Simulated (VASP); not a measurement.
# AlN in VASP: a series of runs

Runs on AlN. Level: PBE. Tasks: single point, molecular dynamics.

All numbers are computed with VASP 6.6.1; they aren't measurements. Logs are shortened: lines on timing, memory, paths and dates and some standing lists are left out, and cuts for length are marked.

**1. The cell of the first run**

The typed cell holds 8 atoms: a = 6.226 Å, b = 3.113 Å, c = 4.981 Å, α = 90.00°, β = 90.00°, γ = 120.00°.

**2. Single point, PBE**

File INCAR:

```
SYSTEM = AlN
ALGO = Normal
EDIFF = 1E-6
ENCUT = 520
GGA = PE
GGA_COMPAT = .FALSE.
ISIF = 2
ISMEAR = 0
LASPH = .TRUE.
LCHARG = .FALSE.
LREAL = .FALSE.
LWAVE = .FALSE.
NBANDS = 26
NELM = 120
PREC = Accurate
SIGMA = 0.01
```

File KPOINTS:

```
k-points
0
G
  3 3 2
  0 0 0
```

File POSCAR:

```
AlN
1.0
    6.2260000000      0.0000000000      0.0000000000
   -1.5565000000      2.6959370000      0.0000000000
    0.0000000000      0.0000000000      4.9810000000
Al N
4 4
Direct
    0.1664281855      0.6652514506     -0.0000090343
    0.3311204051      0.3241507498      0.5007442281
    0.6680504258      0.6688171868      0.0016552901
    0.8310084390      0.3331465090      0.5030867296
    0.1669348896      0.6674632975      0.3781282875
    0.3291142027      0.3356376651      0.8785571170
    0.6658427537      0.6623674811      0.3816328047
    0.8295889249      0.3234530332      0.8788514355
```

Potentials or basis: VASP PAW PBE potentials, release 64 (Al, N).

Command:

```
cat potpaw_PBE.64/Al/POTCAR potpaw_PBE.64/N/POTCAR > POTCAR
mpirun -np 1 vasp_std > vasp.out
```

OUTCAR:

```text
SYSTEM = AlN
   EDIFF = 1E-6
   ENCUT = 520
   GGA = PE
   ISIF = 2
   ISMEAR = 0
   LASPH = .TRUE.
   LREAL = .FALSE.
   NELM = 120
   PREC = Accurate

 ion  position               nearest neighbor table
   1  0.166  0.665  1.000-   6 1.87   5 1.88   6 1.91   8 1.91   2 3.06   2 3.06   4 3.07   2 3.07
                             2 3.08   4 3.09   3 3.10   3 3.11   3 3.12   3 3.12
   2  0.331  0.324  0.501-   5 1.87   6 1.88   7 1.90   5 1.91   1 3.06   1 3.06   1 3.07   3 3.08
                             1 3.08   3 3.09   4 3.10   4 3.10   4 3.13   4 3.13
   3  0.668  0.669  0.002-   8 1.87   7 1.89   8 1.90   6 1.93   4 3.06   4 3.06   4 3.07   4 3.07
                             2 3.08   2 3.09   1 3.10   1 3.11   1 3.12   1 3.12
   4  0.831  0.333  0.503-   8 1.87   7 1.88   7 1.91   5 1.92   3 3.06   3 3.06   1 3.07   3 3.07
                             3 3.07   1 3.09   2 3.10   2 3.10   2 3.13   2 3.13
   5  0.167  0.667  0.378-   2 1.87   1 1.88   2 1.91   4 1.92
   6  0.329  0.336  0.879-   1 1.87   2 1.88   1 1.91   3 1.93
   7  0.666  0.662  0.382-   4 1.88   3 1.89   2 1.90   4 1.91
   8  0.830  0.323  0.879-   3 1.87   4 1.87   3 1.90   1 1.91

  Warning from LATTYP: Monoclinic adjustment (A1->A3, A2->A1, A3->A2)!
  LATTYP: Found a simple orthorhombic cell.
 ALAT       =     3.1129999290
 B/A-ratio  =     1.6000642832
 C/A-ratio  =     1.7320508339

  Lattice vectors:

 A1 = (  -1.5565000000,   2.6959370000,   0.0000000000)
 A2 = (   0.0000000000,   0.0000000000,   4.9810000000)
 A3 = (   4.6695000000,   2.6959370000,   0.0000000000)

Analysis of symmetry for initial positions (statically):
=====================================================================
 Subroutine PRICEL returns:
 Original cell was already a primitive cell.

 Routine SETGRP: Setting up the symmetry group for a
 simple orthorhombic supercell.

 Subroutine GETGRP returns: Found  1 space group operations
 (whereof  1 operations were pure point group operations)
 out of a pool of  8 trial point group operations.

The static configuration has the point symmetry C_1 .

Analysis of symmetry for dynamics (positions and initial velocities):
=====================================================================
 Subroutine PRICEL returns:
 Original cell was already a primitive cell.

 Routine SETGRP: Setting up the symmetry group for a
 simple orthorhombic supercell.

 Subroutine GETGRP returns: Found  1 space group operations
 (whereof  1 operations were pure point group operations)
 out of a pool of  8 trial point group operations.

The dynamic configuration has the point symmetry C_1 .

 Subroutine INISYM returns: Found  1 space group operations
 (whereof  1 operations are pure point group operations),
 and found     1 'primitive' translations

----------------------------------------------------------------------------------------

                                     Primitive cell

  volume of cell :      83.6056

  direct lattice vectors                    reciprocal lattice vectors
     6.226000000  0.000000000  0.000000000     0.160616768  0.092732137  0.000000000
    -1.556500000  2.695937000  0.000000000     0.000000000  0.370928549  0.000000000
     0.000000000  0.000000000  4.981000000     0.000000000  0.000000000  0.200762899

  length of vectors
     6.226000000  3.112999929  4.981000000     0.185464270  0.370928549  0.200762899

  position of ions in fractional coordinates (direct lattice)
     0.166428186  0.665251451  0.999990966
     0.331120405  0.324150750  0.500744228
     0.668050426  0.668817187  0.001655290
     0.831008439  0.333146509  0.503086730
     0.166934890  0.667463297  0.378128287
     0.329114203  0.335637665  0.878557117
     0.665842754  0.662367481  0.381632805
     0.829588925  0.323453033  0.878851436

  ion indices of the primitive-cell ions
   primitive index   ion index
                 1           1
                 2           2
                 3           3
                 4           4
                 5           5
                 6           6
                 7           7
                 8           8

----------------------------------------------------------------------------------------

 KPOINTS: k-points

Automatic generation of k-mesh.
 Grid dimensions read from file:
 generate k-points for:    3    3    2

 Generating k-lattice:

  Cartesian coordinates                     Fractional coordinates (reciprocal lattice)
     0.053538923  0.030910712  0.000000000     0.333333333  0.000000000  0.000000000
     0.000000000  0.123642850  0.000000000     0.000000000  0.333333333  0.000000000
     0.000000000  0.000000000  0.100381450     0.000000000  0.000000000  0.500000000

  Length of vectors
     0.061821423  0.123642850  0.100381450

  Shift w.r.t. Gamma in fractional coordinates (k-lattice)
     0.000000000  0.000000000  0.000000000

 Subroutine IBZKPT returns following result:
 ===========================================

 Found     10 irreducible k-points:

 Following reciprocal coordinates:
            Coordinates               Weight
  0.000000  0.000000  0.000000      1.000000
  0.333333 -0.000000  0.000000      2.000000
  0.000000  0.333333  0.000000      2.000000
  0.333333  0.333333  0.000000      2.000000
 -0.333333  0.333333  0.000000      2.000000
  0.000000  0.000000  0.500000      1.000000
  0.333333 -0.000000  0.500000      2.000000
  0.000000  0.333333  0.500000      2.000000
  0.333333  0.333333  0.500000      2.000000
 -0.333333  0.333333  0.500000      2.000000
   k-points           NKPTS =     10   k-points in BZ     NKDIM =     10   number of bands    NBANDS=     26
   number of dos      NEDOS =    301   number of ions     NIONS =      8
   total plane-waves  NPLWV =  46080
   dimension x,y,z NGX =    48 NGY =   24 NGZ =   40
   dimension x,y,z NGXF=    96 NGYF=   48 NGZF=   80
   ions per type =               4   4
   NGX,Y,Z   is equivalent  to a cutoff of  12.82, 12.82, 13.35 a.u.
   NGXF,Y,Z  is equivalent  to a cutoff of  25.63, 25.63, 26.70 a.u.
 SYSTEM =  AlN
   PREC   = accura    normal or accurate (medium, high low for compatibility)
   ISTART =      0    job   : 0-new  1-cont  2-samecut
   ICHARG =      2    charge: 1-file 2-atom 10-const
   ISPIN  =      1    spin polarized calculation?
   LNONCOLLINEAR =      F non collinear calculations
   LSORBIT =      F    spin-orbit coupling
   LASPH  =      T    aspherical Exc in radial PAW
   ENCUT  =  520.0 eV  38.22 Ry    6.18 a.u.  11.58  5.79  9.26*2*pi/ulx,y,z
   NELM   =    120;   NELMIN=  2; NELMDL= -5     # of ELM steps
   EDIFF  = 0.1E-05   stopping-criterion for ELM
   LREAL  =      F    real-space projection
   EDIFFG = 0.1E-04   stopping-criterion for IOM
   NSW    =      0    number of steps for IOM
   IBRION =     -1    ionic relax: 0-MD 1-quasi-New 2-CG
   NFREE  =      0    steps in history (QN), initial steepest desc. (CG)
   ISIF   =      2    stress and relaxation
   ISYM   =      2    0-nonsym 1-usesym 2-fastsym
   POTIM  = 0.5000    time-step for ionic-motion
   TEBEG  =    0.0;   TEEND  =   0.0 temperature during run
   PSTRESS=    0.0 pullay stress
   NELECT =      32.0000    total number of electrons
   NUPDOWN=      -1.0000    fix difference up-down
   EMIN   =  10.00;   EMAX   =-10.00  energy-range for DOS
   EFERMI =   0.00;   METHOD = LEGACY
   ISMEAR =     0;   SIGMA  =   0.01  broadening in eV -4-tet -1-fermi 0-gaus
   EFERMI_NEDOS =   21; number of points for ismear=-14 and -15
   IALGO  =     38    algorithm
   IMIX   =      4    mixing-type and parameters
     AMIX     =   0.40;   BMIX     =  1.00
     AMIX_MAG =   1.60;   BMIX_MAG =  1.00
  volume/ion in A,a.u.               =      10.45        70.52
  Fermi-wavevector in a.u.,A,eV,Ry     =   1.188629  2.246183 19.222843  1.412839
  Thomas-Fermi vector in A             =   2.324754
   LORBIT       =      0    0 simple, 1 ext, 2 COOP (PROOUT), +10 PAW based schemes
   GGA     = PE    functional components
   LHFCALC =     F    Hartree Fock is set to
   AEXX    =    0.0000 exact exchange contribution
   IVDW    =     0    specifies the selected vdW correction
   LEPSILON=     F    determine dielectric tensor
   LRPA    =     F    only Hartree local field effects (RPA)
 non-spin polarized calculation
 Gauss-broadening in eV      SIGMA  =   0.01
  energy-cutoff  :      520.00
  volume of cell :       83.61
 maximum number of plane-waves:      2274
 NGX is ok and might be reduce to    48
   NGX = 23   NGY = 11   NGZ = 19

 number of electron      31.9999998 magnetization

 Free energy of the ion-electron system (eV)
  ---------------------------------------------------
  ext. energy  EPLUGINS =         0.00000000
  ---------------------------------------------------
  free energy    TOTEN  =       -59.38259685 eV

  energy without entropy =      -59.38259685  energy(sigma->0) =      -59.38259685

 E-fermi :   6.1916     XC(G=0): -10.9025

 val. band max:        6.1094702515   @ k =   0.0000   0.0000   0.0000
 cond. band min:      10.3504107226   @ k =   0.0000   0.0000   0.0000
 fundamental gap:      4.2409404712
 Fermi energy:         6.1915632284

 k-point     1 :       0.0000    0.0000    0.0000
  band No.  band energies     occupation
      1      -9.0242      2.00000
      2      -7.0807      2.00000
      3      -6.8706      2.00000
      4      -6.3392      2.00000
      5       0.1453      2.00000
      6       0.6979      2.00000
[... 18 lines left out ...]
     25      17.2741      0.00000
     26      17.3133      0.00000

 k-point     2 :       0.3333   -0.0000    0.0000
  band No.  band energies     occupation
      1      -8.6792      2.00000
      2      -7.7889      2.00000
      3      -6.6845      2.00000
      4      -6.3459      2.00000
      5       0.5591      2.00000
      6       1.6457      2.00000
[... 18 lines left out ...]
     25      17.4877      0.00000
[... 202 lines left out ...]
     25      17.2972      0.00000
     26      17.3516      0.00000

 k-point    10 :      -0.3333    0.3333    0.5000
  band No.  band energies     occupation
      1      -7.3487      2.00000
      2      -7.3061      2.00000
      3      -6.4973      2.00000
      4      -6.4612      2.00000
      5       1.3032      2.00000
      6       1.3288      2.00000
[... 18 lines left out ...]
     25      17.3654      0.00000
     26      17.4210      0.00000

------------------------ aborting loop because EDIFF is reached ----------------------------------------

  FORCE on cell =-STRESS in cart. coord.  units (eV):
  Direction    XX          YY          ZZ          XY          YZ          ZX
  --------------------------------------------------------------------------------------
  -------------------------------------------------------------------------------------
  Total        0.9299604      2.0044222      2.7373714     -0.9042346     -0.0270892     -0.1458062
  in kB       17.8213101     38.4117763     52.4576593    -17.3283137     -0.5191242     -2.7941602
  external PRESSURE =      36.2302486 kB  Pullay stress =       0.0000000 kB

 VOLUME and BASIS-vectors are now :
 -----------------------------------------------------------------------------
  energy-cutoff  :      520.00
  volume of cell :       83.61
      direct lattice vectors                 reciprocal lattice vectors
     6.226000000  0.000000000  0.000000000     0.160616768  0.092732137  0.000000000
    -1.556500000  2.695937000  0.000000000     0.000000000  0.370928549  0.000000000
     0.000000000  0.000000000  4.981000000     0.000000000  0.000000000  0.200762899

 POSITION                                       TOTAL-FORCE (eV/Angst)
 -----------------------------------------------------------------------------------
      0.00072      1.79348      4.98096        -0.288060      0.159268     -0.192467
      1.55702      0.87389      2.49421        -0.138945      0.371920     -0.273986
      3.11827      1.80309      0.00824        -0.238762     -0.448185     -0.189134
      4.65532      0.89814      2.50588         0.273220     -0.162107     -0.478216
      0.00043      1.79944      1.88346        -0.055086     -0.340341      0.331774
      1.52665      0.90486      4.37609         0.509694     -0.215960      0.313008
      3.11456      1.78570      1.90091        -0.091726      0.184672      0.074284
      4.66157      0.87201      4.37756         0.029665      0.450732      0.414736
 -----------------------------------------------------------------------------------
    total drift:                                0.000057     -0.000055      0.000910

  FREE ENERGIE OF THE ION-ELECTRON SYSTEM (eV)
  ---------------------------------------------------
  free  energy   TOTEN  =       -59.3825968537 eV

  energy  without entropy=      -59.3825968537  energy(sigma->0) =      -59.38259685
```

Run time: 15 s. Hardware: 1 thread of Intel Xeon Platinum 8488C (Sapphire Rapids), shared host; peak memory 0.19 GiB.

Results:

```
Free energy            : -59.3826 eV
Pressure               : 3.6 GPa
Largest force          : 0.636 eV/Å
Band gap on the k mesh : 4.24 eV
```

Forces in eV/Å, atoms in the order of the input:
```
Al  -0.288  0.159 -0.192
Al  -0.139  0.372 -0.274
Al  -0.239 -0.448 -0.189
Al   0.273 -0.162 -0.478
N   -0.055 -0.340  0.332
N    0.510 -0.216  0.313
N   -0.092  0.185  0.074
N    0.030  0.451  0.415
```

Caveat: the k points lie up to 0.67 Å⁻¹ apart.

**3. Single point, PBE**

File INCAR:

```
ALGO     = Normal         # electronic algorithm
EDIFF    = 1E-6           # SCF threshold, eV
ENCUT    = 520            # plane-wave cutoff, eV
GGA      = PE             # functional
GGA_COMPAT= F            
ISIF     = 2              # what is computed and relaxed
ISMEAR   = 0              # smearing method
LASPH    = T              # aspherical terms in the spheres
LCHARG   = F              # write CHGCAR
LREAL    = F              # projectors in reciprocal space
LWAVE    = F              # write WAVECAR
NBANDS   = 26             # bands
NELM     = 120            # most SCF steps
PREC     = Accurate       # precision mode
SIGMA    = 0.01           # smearing width, eV
```

File KPOINTS:

```
k-points
0
Gamma
  3 3 2
```

File POSCAR:

```
AlN
1.0
    6.2260000000      0.0000000000      0.0000000000
   -1.5565000000      2.6959370000      0.0000000000
    0.0000000000      0.0000000000      4.9810000000
Al N
4 4
Direct
    0.1711146450      0.6762157276      0.0018000402
    0.3289649715      0.3231833682      0.4963597671
    0.6691281492      0.6678001007      0.0036538848
    0.8321433524      0.3324198600      0.5073180084
    0.1649732220      0.6513705624      0.3759040353
    0.3285699343      0.3321987865      0.8719951817
    0.6678244276      0.6681599014      0.3877068862
    0.8232135063      0.3096860201      0.8731857057
```

Potentials or basis: VASP PAW PBE potentials, release 64 (Al, N).

Command:

```
cat potpaw_PBE.64/Al/POTCAR potpaw_PBE.64/N/POTCAR > POTCAR
mpirun -np 1 vasp_std > vasp.out
```

OUTCAR:

```text
EDIFF = 1E-6
   ENCUT = 520
   GGA = PE
   ISIF = 2
   ISMEAR = 0
   LASPH = T
   LREAL = F
   NELM = 120
   PREC = Accurate

 ion  position               nearest neighbor table
   1  0.171  0.676  0.002-   5 1.86   6 1.88   6 1.89   8 1.98   2 3.02   2 3.05   2 3.06   4 3.07
                             3 3.09   2 3.10   4 3.11   3 3.11   3 3.11   3 3.13
   2  0.329  0.323  0.496-   5 1.87   6 1.87   7 1.91   5 1.91   1 3.02   1 3.05   1 3.06   3 3.06
                             4 3.09   1 3.10   4 3.11   4 3.12   3 3.12   4 3.14
   3  0.669  0.668  0.004-   8 1.85   8 1.91   7 1.91   6 1.95   4 3.05   4 3.05   2 3.06   4 3.08
                             4 3.08   1 3.09   1 3.11   1 3.11   2 3.12   1 3.13
[... 496 lines left out ...]
  external PRESSURE =      40.9510292 kB  Pullay stress =       0.0000000 kB

 VOLUME and BASIS-vectors are now :
 -----------------------------------------------------------------------------
  energy-cutoff  :      520.00
  volume of cell :       83.61
      direct lattice vectors                 reciprocal lattice vectors
     6.226000000  0.000000000  0.000000000     0.160616768  0.092732137  0.000000000
    -1.556500000  2.695937000  0.000000000     0.000000000  0.370928549  0.000000000
     0.000000000  0.000000000  4.981000000     0.000000000  0.000000000  0.200762899

 POSITION                                       TOTAL-FORCE (eV/Angst)
 -----------------------------------------------------------------------------------
      0.01283      1.82304      0.00897        -0.533666     -0.616807     -0.769857
      1.54510      0.87128      2.47237         0.438827      0.018902     -0.067654
      3.12656      1.80035      0.01820        -0.233425     -0.668733     -0.240640
      4.66351      0.89618      2.52695        -0.017179     -0.146681     -0.981366
      0.01326      1.75605      1.87238        -0.331828      0.449862      0.349392
      1.52861      0.89559      4.34341         0.304914      0.037147      0.898385
      3.11788      1.80132      1.93117        -0.110900     -0.230067     -0.603317
      4.64330      0.83489      4.34934         0.483257      1.156377      1.415057
 -----------------------------------------------------------------------------------
    total drift:                                0.000233      0.000272      0.001571

  FREE ENERGIE OF THE ION-ELECTRON SYSTEM (eV)
  ---------------------------------------------------
  free  energy   TOTEN  =       -59.2550155560 eV

  energy  without entropy=      -59.2550155560  energy(sigma->0) =      -59.25501556
```

OSZICAR:

```text
N       E                     dE             d eps       ncg     rms          rms(c)
DAV:   1     0.111739163198E+03    0.11174E+03   -0.14918E+04   520   0.111E+03
DAV:   2    -0.593500794671E+02   -0.17109E+03   -0.16199E+03   746   0.228E+02
DAV:   3    -0.688219192612E+02   -0.94718E+01   -0.94238E+01   684   0.541E+01
DAV:   4    -0.689052181102E+02   -0.83299E-01   -0.83256E-01   622   0.593E+00
DAV:   5    -0.689063932778E+02   -0.11752E-02   -0.11749E-02   680   0.708E-01    0.173E+01
DAV:   6    -0.592245942673E+02    0.96818E+01   -0.30170E+01   656   0.293E+01    0.605E+00
DAV:   7    -0.592789817387E+02   -0.54387E-01   -0.16353E+00   622   0.669E+00    0.416E+00
DAV:   8    -0.592638750204E+02    0.15107E-01   -0.15832E-01   626   0.276E+00    0.671E-01
DAV:   9    -0.592539453646E+02    0.99297E-02   -0.39986E-02   694   0.104E+00    0.346E-01
DAV:  10    -0.592552109293E+02   -0.12656E-02   -0.61529E-03   676   0.396E-01    0.181E-01
DAV:  11    -0.592550066937E+02    0.20424E-03   -0.75389E-04   646   0.165E-01    0.436E-02
DAV:  12    -0.592550150523E+02   -0.83586E-05   -0.47027E-05   632   0.436E-02    0.215E-02
DAV:  13    -0.592550155560E+02   -0.50368E-06   -0.76429E-06   622   0.165E-02
   1 F= -.59255016E+02 E0= -.59255016E+02  d E =-.168891E-13
```

stdout:

```text
POSCAR found type information on POSCAR AlN
 POSCAR found :  2 types and       8 ions
 scaLAPACK will be used
 LDA part: xc-table for (Slater+PW92), standard interpolation
 POSCAR, INCAR and KPOINTS ok, starting setup
 FFT: planning ... GRIDC
 FFT: planning ... GRID_SOFT
 FFT: planning ... GRID
 WAVECAR not read
 entering main loop
```

It took 15 s on 1 thread of Intel Xeon Platinum 8488C (Sapphire Rapids), shared host; peak memory 0.19 GiB.

Results:

- Free energy: -59.2550 eV
- Pressure: 4.1 GPa
- Largest force: 1.890 eV/Å
- Band gap on the k mesh: 4.21 eV

Forces on the atoms (eV/Å):
```
Al  -0.534 -0.617 -0.770
Al   0.439  0.019 -0.068
Al  -0.233 -0.669 -0.241
Al  -0.017 -0.147 -0.981
N   -0.332  0.450  0.349
N    0.305  0.037  0.898
N   -0.111 -0.230 -0.603
N    0.483  1.156  1.415
```

Caveat: the k points lie up to 0.67 Å⁻¹ apart; forces of over 1 eV/Å act on the atoms, so gaps and moduli don't describe the material at rest.

(Continued in part 2 of 2.)
